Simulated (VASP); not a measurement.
# BaPdO3 (Pm-3m) in VASP: a series of runs

BaPdO3 is run at these levels: PBEsol; tasks: single point, relaxation of cell and atoms.

Program: VASP 6.6.1. These are calculated values, not measurements. Logs are shortened: lines on timing, memory, paths and dates and some standing lists are left out, and cuts for length are marked.

**1. The cell of the first run**

It takes space group Pm-3m (No. 221, cubic). The conventional cell has a = 4.027 Å, b = 4.027 Å, c = 4.027 Å, α = 90.00°, β = 90.00°, γ = 90.00°. Within 3.8 Å of Ba (site symmetry m-3m) lie 12 O at 2.85 Å and 8 Pd at 3.49 Å. Pd (site symmetry m-3m) has 6 O at 2.01 Å within 2.7 Å. O (site symmetry 4/mmm) has 2 Pd at 2.01 Å within 2.7 Å.

**2. Single point, PBEsol**

File INCAR:

```
PREC = Accurate ; ENCUT = 600
EDIFF = 1E-6 ; ISMEAR = -1
SIGMA = 0.02 ; LREAL = False
LASPH = True ; NELM = 120
ALGO = Normal ; ISIF = 2
LWAVE = False ; LCHARG = False
GGA = PS ; NBANDS = 27
GGA_COMPAT = False
```

File KPOINTS:

```
regular mesh
0
Gamma
  11 11 11
```

File POSCAR:

```
BaPdO3
1.0
    4.0266558696      0.0000000000      0.0000000000
    0.0000000000      4.0266558696      0.0000000000
    0.0000000000      0.0000000000      4.0266558696
Ba Pd O
1 1 3
Direct
    0.0000000000      0.0000000000      0.0000000000
    0.5000000000      0.5000000000      0.5000000000
    0.0000000000      0.5000000000      0.5000000000
    0.5000000000      0.0000000000      0.5000000000
    0.5000000000      0.5000000000      0.0000000000
```

Potentials or basis: VASP PAW PBE potentials, release 64 (Ba_sv, Pd, O).

Launch:

```console
cat potpaw_PBE.64/Ba_sv/POTCAR potpaw_PBE.64/Pd/POTCAR potpaw_PBE.64/O/POTCAR > POTCAR
mpirun -np 1 vasp_std > vasp.out
```

OUTCAR:

```text
PREC = Accurate
   ENCUT = 600
   EDIFF = 1E-6
   ISMEAR = -1
   LREAL = False
   LASPH = True
   NELM = 120
   ISIF = 2
   GGA = PS

 ion  position               nearest neighbor table
   1  0.000  0.000  0.000-   3 2.85   4 2.85   5 2.85   3 2.85   4 2.85   3 2.85   5 2.85   3 2.85
                             4 2.85   5 2.85   4 2.85   5 2.85   2 3.49   2 3.49   2 3.49   2 3.49
   2  0.500  0.500  0.500-   3 2.01   4 2.01   5 2.01   5 2.01   4 2.01   3 2.01   1 3.49   1 3.49
                             1 3.49   1 3.49   1 3.49   1 3.49   1 3.49   1 3.49
   3  0.000  0.500  0.500-   2 2.01   2 2.01   1 2.85   1 2.85   1 2.85   1 2.85
   4  0.500  0.000  0.500-   2 2.01   2 2.01   1 2.85   1 2.85   1 2.85   1 2.85
   5  0.500  0.500  0.000-   2 2.01   2 2.01   1 2.85   1 2.85   1 2.85   1 2.85

  LATTYP: Found a simple cubic cell.
 ALAT       =     4.0266558696

  Lattice vectors:

 A1 = (   4.0266558696,   0.0000000000,   0.0000000000)
 A2 = (   0.0000000000,   4.0266558696,   0.0000000000)
 A3 = (   0.0000000000,   0.0000000000,   4.0266558696)

Analysis of symmetry for initial positions (statically):
=====================================================================
 Subroutine PRICEL returns:
 Original cell was already a primitive cell.

 Routine SETGRP: Setting up the symmetry group for a
 simple cubic supercell.

 Subroutine GETGRP returns: Found 48 space group operations
 (whereof 48 operations were pure point group operations)
 out of a pool of 48 trial point group operations.

The static configuration has the point symmetry O_h .

Analysis of symmetry for dynamics (positions and initial velocities):
=====================================================================
 Subroutine PRICEL returns:
 Original cell was already a primitive cell.

 Routine SETGRP: Setting up the symmetry group for a
 simple cubic supercell.

 Subroutine GETGRP returns: Found 48 space group operations
 (whereof 48 operations were pure point group operations)
 out of a pool of 48 trial point group operations.

The dynamic configuration has the point symmetry O_h .

 Subroutine INISYM returns: Found 48 space group operations
 (whereof 48 operations are pure point group operations),
 and found     1 'primitive' translations

----------------------------------------------------------------------------------------

                                     Primitive cell

  volume of cell :      65.2880

  direct lattice vectors                    reciprocal lattice vectors
     4.026655870  0.000000000  0.000000000     0.248345037  0.000000000  0.000000000
     0.000000000  4.026655870  0.000000000     0.000000000  0.248345037  0.000000000
     0.000000000  0.000000000  4.026655870     0.000000000  0.000000000  0.248345037

  length of vectors
     4.026655870  4.026655870  4.026655870     0.248345037  0.248345037  0.248345037

  position of ions in fractional coordinates (direct lattice)
     0.000000000  0.000000000  0.000000000
     0.500000000  0.500000000  0.500000000
     0.000000000  0.500000000  0.500000000
     0.500000000  0.000000000  0.500000000
     0.500000000  0.500000000  0.000000000

  ion indices of the primitive-cell ions
   primitive index   ion index
                 1           1
                 2           2
                 3           3
                 4           4
                 5           5

----------------------------------------------------------------------------------------

 KPOINTS: regular mesh

Automatic generation of k-mesh.
 Grid dimensions read from file:
 generate k-points for:   11   11   11

 Generating k-lattice:

  Cartesian coordinates                     Fractional coordinates (reciprocal lattice)
     0.022576822  0.000000000  0.000000000     0.090909091  0.000000000  0.000000000
     0.000000000  0.022576822  0.000000000     0.000000000  0.090909091  0.000000000
     0.000000000  0.000000000  0.022576822     0.000000000  0.000000000  0.090909091

  Length of vectors
     0.022576822  0.022576822  0.022576822

  Shift w.r.t. Gamma in fractional coordinates (k-lattice)
     0.000000000  0.000000000  0.000000000

 Subroutine IBZKPT returns following result:
 ===========================================

 Found     56 irreducible k-points:

 Following reciprocal coordinates:
            Coordinates               Weight
  0.000000  0.000000  0.000000      1.000000
  0.090909  0.000000  0.000000      6.000000
  0.181818  0.000000  0.000000      6.000000
  0.272727  0.000000  0.000000      6.000000
  0.363636  0.000000  0.000000      6.000000
  0.454545  0.000000  0.000000      6.000000
[... 16 lines left out ...]
  0.181818  0.090909  0.090909     24.000000
  0.272727  0.090909  0.090909     24.000000
 [... further k-points ...]
   k-points           NKPTS =     56   k-points in BZ     NKDIM =     56   number of bands    NBANDS=     27
   number of dos      NEDOS =    301   number of ions     NIONS =      5
   total plane-waves  NPLWV =  32768
   dimension x,y,z NGX =    32 NGY =   32 NGZ =   32
   dimension x,y,z NGXF=    64 NGYF=   64 NGZF=   64
   ions per type =               1   1   3
   NGX,Y,Z   is equivalent  to a cutoff of  13.21, 13.21, 13.21 a.u.
   NGXF,Y,Z  is equivalent  to a cutoff of  26.42, 26.42, 26.42 a.u.
 SYSTEM =  unknown system
   PREC   = accura    normal or accurate (medium, high low for compatibility)
   ISTART =      0    job   : 0-new  1-cont  2-samecut
   ICHARG =      2    charge: 1-file 2-atom 10-const
   ISPIN  =      1    spin polarized calculation?
   LNONCOLLINEAR =      F non collinear calculations
   LSORBIT =      F    spin-orbit coupling
   LASPH  =      T    aspherical Exc in radial PAW
   ENCUT  =  600.0 eV  44.10 Ry    6.64 a.u.   8.04  8.04  8.04*2*pi/ulx,y,z
   NELM   =    120;   NELMIN=  2; NELMDL= -5     # of ELM steps
   EDIFF  = 0.1E-05   stopping-criterion for ELM
   LREAL  =      F    real-space projection
   EDIFFG = 0.1E-04   stopping-criterion for IOM
   NSW    =      0    number of steps for IOM
   IBRION =     -1    ionic relax: 0-MD 1-quasi-New 2-CG
   NFREE  =      0    steps in history (QN), initial steepest desc. (CG)
   ISIF   =      2    stress and relaxation
   ISYM   =      2    0-nonsym 1-usesym 2-fastsym
   POTIM  = 0.5000    time-step for ionic-motion
   TEBEG  =    0.0;   TEEND  =   0.0 temperature during run
   PSTRESS=    0.0 pullay stress
   NELECT =      38.0000    total number of electrons
   NUPDOWN=      -1.0000    fix difference up-down
   EMIN   =  10.00;   EMAX   =-10.00  energy-range for DOS
   EFERMI =   0.00;   METHOD = LEGACY
   ISMEAR =    -1;   SIGMA  =   0.02  broadening in eV -4-tet -1-fermi 0-gaus
   EFERMI_NEDOS =   21; number of points for ismear=-14 and -15
   IALGO  =     38    algorithm
   IMIX   =      4    mixing-type and parameters
     AMIX     =   0.40;   BMIX     =  1.00
     AMIX_MAG =   1.60;   BMIX_MAG =  1.00
  volume/ion in A,a.u.               =      13.06        88.12
  Fermi-wavevector in a.u.,A,eV,Ry     =   1.366863  2.582996 25.419945  1.868313
  Thomas-Fermi vector in A             =   2.492966
   LORBIT       =      0    0 simple, 1 ext, 2 COOP (PROOUT), +10 PAW based schemes
   GGA     = PS    functional components
   LHFCALC =     F    Hartree Fock is set to
   AEXX    =    0.0000 exact exchange contribution
   IVDW    =     0    specifies the selected vdW correction
   LEPSILON=     F    determine dielectric tensor
   LRPA    =     F    only Hartree local field effects (RPA)
 non-spin polarized calculation
  energy-cutoff  :      600.00
  volume of cell :       65.29
 maximum number of plane-waves:      2218
   NGX = 17   NGY = 17   NGZ = 17

 number of electron      38.0000008 magnetization

 Free energy of the ion-electron system (eV)
  ---------------------------------------------------
  ext. energy  EPLUGINS =         0.00000000
  ---------------------------------------------------
  free energy    TOTEN  =       -30.57769337 eV

  energy without entropy =      -30.57067920  energy(sigma->0) =      -30.57418628

 E-fermi :   4.0840     XC(G=0): -11.6584

 val. band max:        4.0810377820   @ k =   0.4545   0.0909   0.0000
 cond. band min:       4.0876081178   @ k =   0.4545   0.2727   0.1818
 fundamental gap:      0.0065703358
 Fermi energy:         4.0839675881

 k-point     1 :       0.0000    0.0000    0.0000
  band No.  band energies     occupation
      1     -20.9606      2.00000
      2     -13.5573      2.00000
      3     -12.8359      2.00000
      4     -12.8359      2.00000
      5      -6.1383      2.00000
      6      -6.1383      2.00000
[... 19 lines left out ...]
     26      12.0660      0.00000
     27      12.0660      0.00000

 k-point     2 :       0.0909    0.0000    0.0000
  band No.  band energies     occupation
      1     -20.9519      2.00000
      2     -13.5569      2.00000
      3     -12.8341      2.00000
      4     -12.8334      2.00000
      5      -6.1259      2.00000
      6      -6.1259      2.00000
[... 19 lines left out ...]
     26      12.1674      0.00000
     27      12.1674      0.00000

 k-point     3 :       0.1818    0.0000    0.0000
  band No.  band energies     occupation
      1     -20.9283      2.00000
      2     -13.5696      2.00000
      3     -12.8266      2.00000
      4     -12.8122      2.00000
      5      -6.0923      2.00000
      6      -6.0923      2.00000
[... 19 lines left out ...]
     26      12.4334      0.00000
     27      12.4334      0.00000

 k-point     4 :       0.2727    0.0000    0.0000
  band No.  band energies     occupation
      1     -20.8971      2.00000
      2     -13.6129      2.00000
      3     -12.8176      2.00000
      4     -12.7494      2.00000
      5      -6.0471      2.00000
      6      -6.0471      2.00000
[... 19 lines left out ...]
     26      12.7681      0.00000
     27      12.7681      0.00000

 k-point     5 :       0.3636    0.0000    0.0000
  band No.  band energies     occupation
      1     -20.8679      2.00000
      2     -13.6720      2.00000
      3     -12.8093      2.00000
      4     -12.6645      2.00000
      5      -6.0045      2.00000
      6      -6.0045      2.00000
[... 19 lines left out ...]
     26      13.0605      0.00000
     27      13.0691      0.00000

 k-point     6 :       0.4545    0.0000    0.0000
  band No.  band energies     occupation
      1     -20.8503      2.00000
      2     -13.7129      2.00000
      3     -12.8043      2.00000
      4     -12.6041      2.00000
      5      -5.9786      2.00000
      6      -5.9786      2.00000
[... 444 lines left out ...]
      1     -20.7708      2.00000
      2     -13.1976      2.00000
      3     -12.8074      2.00000
      4     -12.7910      2.00000
      5      -6.1793      2.00000
      6      -6.1595      2.00000
[... 19 lines left out ...]
     26      14.3242      0.00000
     27      15.8506      0.00000

 k-point    22 :       0.0909    0.0909    0.0909
  band No.  band energies     occupation
      1     -20.9350      2.00000
      2     -13.5472      2.00000
      3     -12.8312      2.00000
      4     -12.8312      2.00000
      5      -6.1367      2.00000
      6      -6.1367      2.00000
[... 19 lines left out ...]
     26      12.2645      0.00000
     27      12.2678      0.00000

 k-point    23 :       0.1818    0.0909    0.0909
  band No.  band energies     occupation
      1     -20.9125      2.00000
      2     -13.5434      2.00000
      3     -12.8225      2.00000
      4     -12.8184      2.00000
      5      -6.1337      2.00000
      6      -6.1180      2.00000
[... 19 lines left out ...]
     26      12.4894      0.00000
     27      12.5942      0.00000

 k-point    24 :       0.2727    0.0909    0.0909
  band No.  band energies     occupation
      1     -20.8825      2.00000
      2     -13.5660      2.00000
      3     -12.8110      2.00000
      4     -12.7673      2.00000
      5      -6.0935      2.00000
      6      -6.0876      2.00000
[... 19 lines left out ...]
     26      12.7448      0.00000
     27      13.0639      0.00000

 [... further k-points ...]

------------------------ aborting loop because EDIFF is reached ----------------------------------------

  FORCE on cell =-STRESS in cart. coord.  units (eV):
  Direction    XX          YY          ZZ          XY          YZ          ZX
  --------------------------------------------------------------------------------------
  -------------------------------------------------------------------------------------
  Total        0.5615578      0.5615578      0.5615578      0.0000000      0.0000000      0.0000000
  in kB       13.7807076     13.7807076     13.7807076      0.0000000      0.0000000      0.0000000
  external PRESSURE =      13.7807076 kB  Pullay stress =       0.0000000 kB

 VOLUME and BASIS-vectors are now :
 -----------------------------------------------------------------------------
  energy-cutoff  :      600.00
  volume of cell :       65.29
      direct lattice vectors                 reciprocal lattice vectors
     4.026655870  0.000000000  0.000000000     0.248345037  0.000000000  0.000000000
     0.000000000  4.026655870  0.000000000     0.000000000  0.248345037  0.000000000
     0.000000000  0.000000000  4.026655870     0.000000000  0.000000000  0.248345037

 POSITION                                       TOTAL-FORCE (eV/Angst)
 -----------------------------------------------------------------------------------
      0.00000      0.00000      0.00000         0.000000      0.000000      0.000000
      2.01333      2.01333      2.01333         0.000000      0.000000      0.000000
      0.00000      2.01333      2.01333         0.000000      0.000000      0.000000
      2.01333      0.00000      2.01333         0.000000      0.000000      0.000000
      2.01333      2.01333      0.00000         0.000000      0.000000      0.000000
 -----------------------------------------------------------------------------------
    total drift:                                0.000000     -0.000000     -0.000000

  FREE ENERGIE OF THE ION-ELECTRON SYSTEM (eV)
  ---------------------------------------------------
  free  energy   TOTEN  =       -30.5776933664 eV

  energy  without entropy=      -30.5706791985  energy(sigma->0) =      -30.57418628
```

Wall time 81 s (1 thread of Intel Xeon Platinum 8488C (Sapphire Rapids), shared host); peak memory 0.26 GiB.

What came out:

- Free energy: -30.5777 eV
- Pressure: 1.4 GPa
- Band gap on the k mesh: zero (bands 19 and 20 overlap by 1.23 eV)

Levels at points of the mesh, in eV from the Fermi level:
| k point | band 16 | band 17 | band 18 | band 19 | band 20 | band 21 | band 22 | band 23 |
| --- | --- | --- | --- | --- | --- | --- | --- | --- |
| (0.00, 0.00, 0.00) | -1.56 | -1.56 | -1.56 | -0.84 | -0.84 | -0.84 | 4.69 | 4.69 |

Caveat: the PAW data sets were made with another functional, which shifts forces and pressure a little; spin-orbit coupling is left out, which moves the levels of the heavy elements.

**3. Relaxation of cell and atoms, PBEsol**

This run uses another cell than the first one, of 14.07 Å³/atom.

File INCAR:

```
  ALGO = Normal
  EDIFF = 1E-7
  EDIFFG = -0.02
  ENCUT = 600
  GGA = PS
  GGA_COMPAT = False
  IBRION = 2
  ISIF = 3
  ISMEAR = -1
  LASPH = True
  LCHARG = False
  LREAL = False
  LWAVE = False
  NELM = 120
  NELMIN = 4
  NSW = 80
  PREC = Accurate
  SIGMA = 0.02
```

File KPOINTS:

```
k-points
0
Gamma
  11 11 11
```

POSCAR: that of step 2 with these lines changed.

```diff
@@ -2,5 +2,5 @@
 1.0
-    4.0266558696      0.0000000000      0.0000000000
-    0.0000000000      4.0266558696      0.0000000000
-    0.0000000000      0.0000000000      4.0266558696
+    4.1282670000      0.0000000000      0.0000000000
+    0.0000000000      4.1282670000      0.0000000000
+    0.0000000000      0.0000000000      4.1282670000
 Ba Pd O
```

Potentials or basis: VASP PAW PBE potentials, release 64 (Ba_sv, Pd, O).

Launch:

```console
cat potpaw_PBE.64/Ba_sv/POTCAR potpaw_PBE.64/Pd/POTCAR potpaw_PBE.64/O/POTCAR > POTCAR
mpirun -np 1 vasp_std > vasp.out
```

It took 4.5 min on 1 thread of Intel Xeon Platinum 8488C (Sapphire Rapids), shared host; peak memory 0.3 GiB.

Results (log left out):

```
Free energy                           : -30.5897 eV
Relaxed volume                        : 13.17 Å³/atom
Relaxed cell                          : a = 4.039 Å, b = 4.039 Å, c = 4.039 Å, α = 90.00°, β = 90.00°, γ = 90.00°
Space group after relaxing (to 0.1 Å) : Pm-3m (No. 221)
Energy gained by relaxing             : 24.9 meV/atom
Ionic steps                           : 3
Pressure after relaxing               : 0.0 GPa
Band gap on the k mesh                : zero (bands 19 and 20 overlap by 1.20 eV)
```

The path:
| step | energy change (eV) | largest force (eV/Å) | pressure (GPa) | volume (Å³) |
| --- | --- | --- | --- | --- |
| 1 | 0.0000 | 0.0000 | -8.29 | 70.36 |
| 2 | -0.0709 | 0.0000 | 6.70 | 63.20 |
| 3 | -0.1245 | 0.0000 | -0.02 | 65.87 |

Final structure:
```
Ba Pd O
1.0
     4.03857    0.00000    0.00000
     0.00000    4.03857    0.00000
     0.00000    0.00000    4.03857
Ba Pd O
1 1 3
Direct
  0.00000 0.00000 0.00000
  0.50000 0.50000 0.50000
  0.00000 0.50000 0.50000
  0.50000 0.00000 0.50000
  0.50000 0.50000 0.00000
```

Levels at points of the mesh, in eV from the Fermi level:
```tsv
k point	band 16	band 17	band 18	band 19	band 20	band 21	band 22	band 23
(0.00, 0.00, 0.00)	-1.52	-1.52	-1.52	-0.83	-0.83	-0.83	4.70	4.70
```

Caveat: the PAW data sets were made with another functional, which shifts forces and pressure a little; spin-orbit coupling is left out, which moves the levels of the heavy elements.
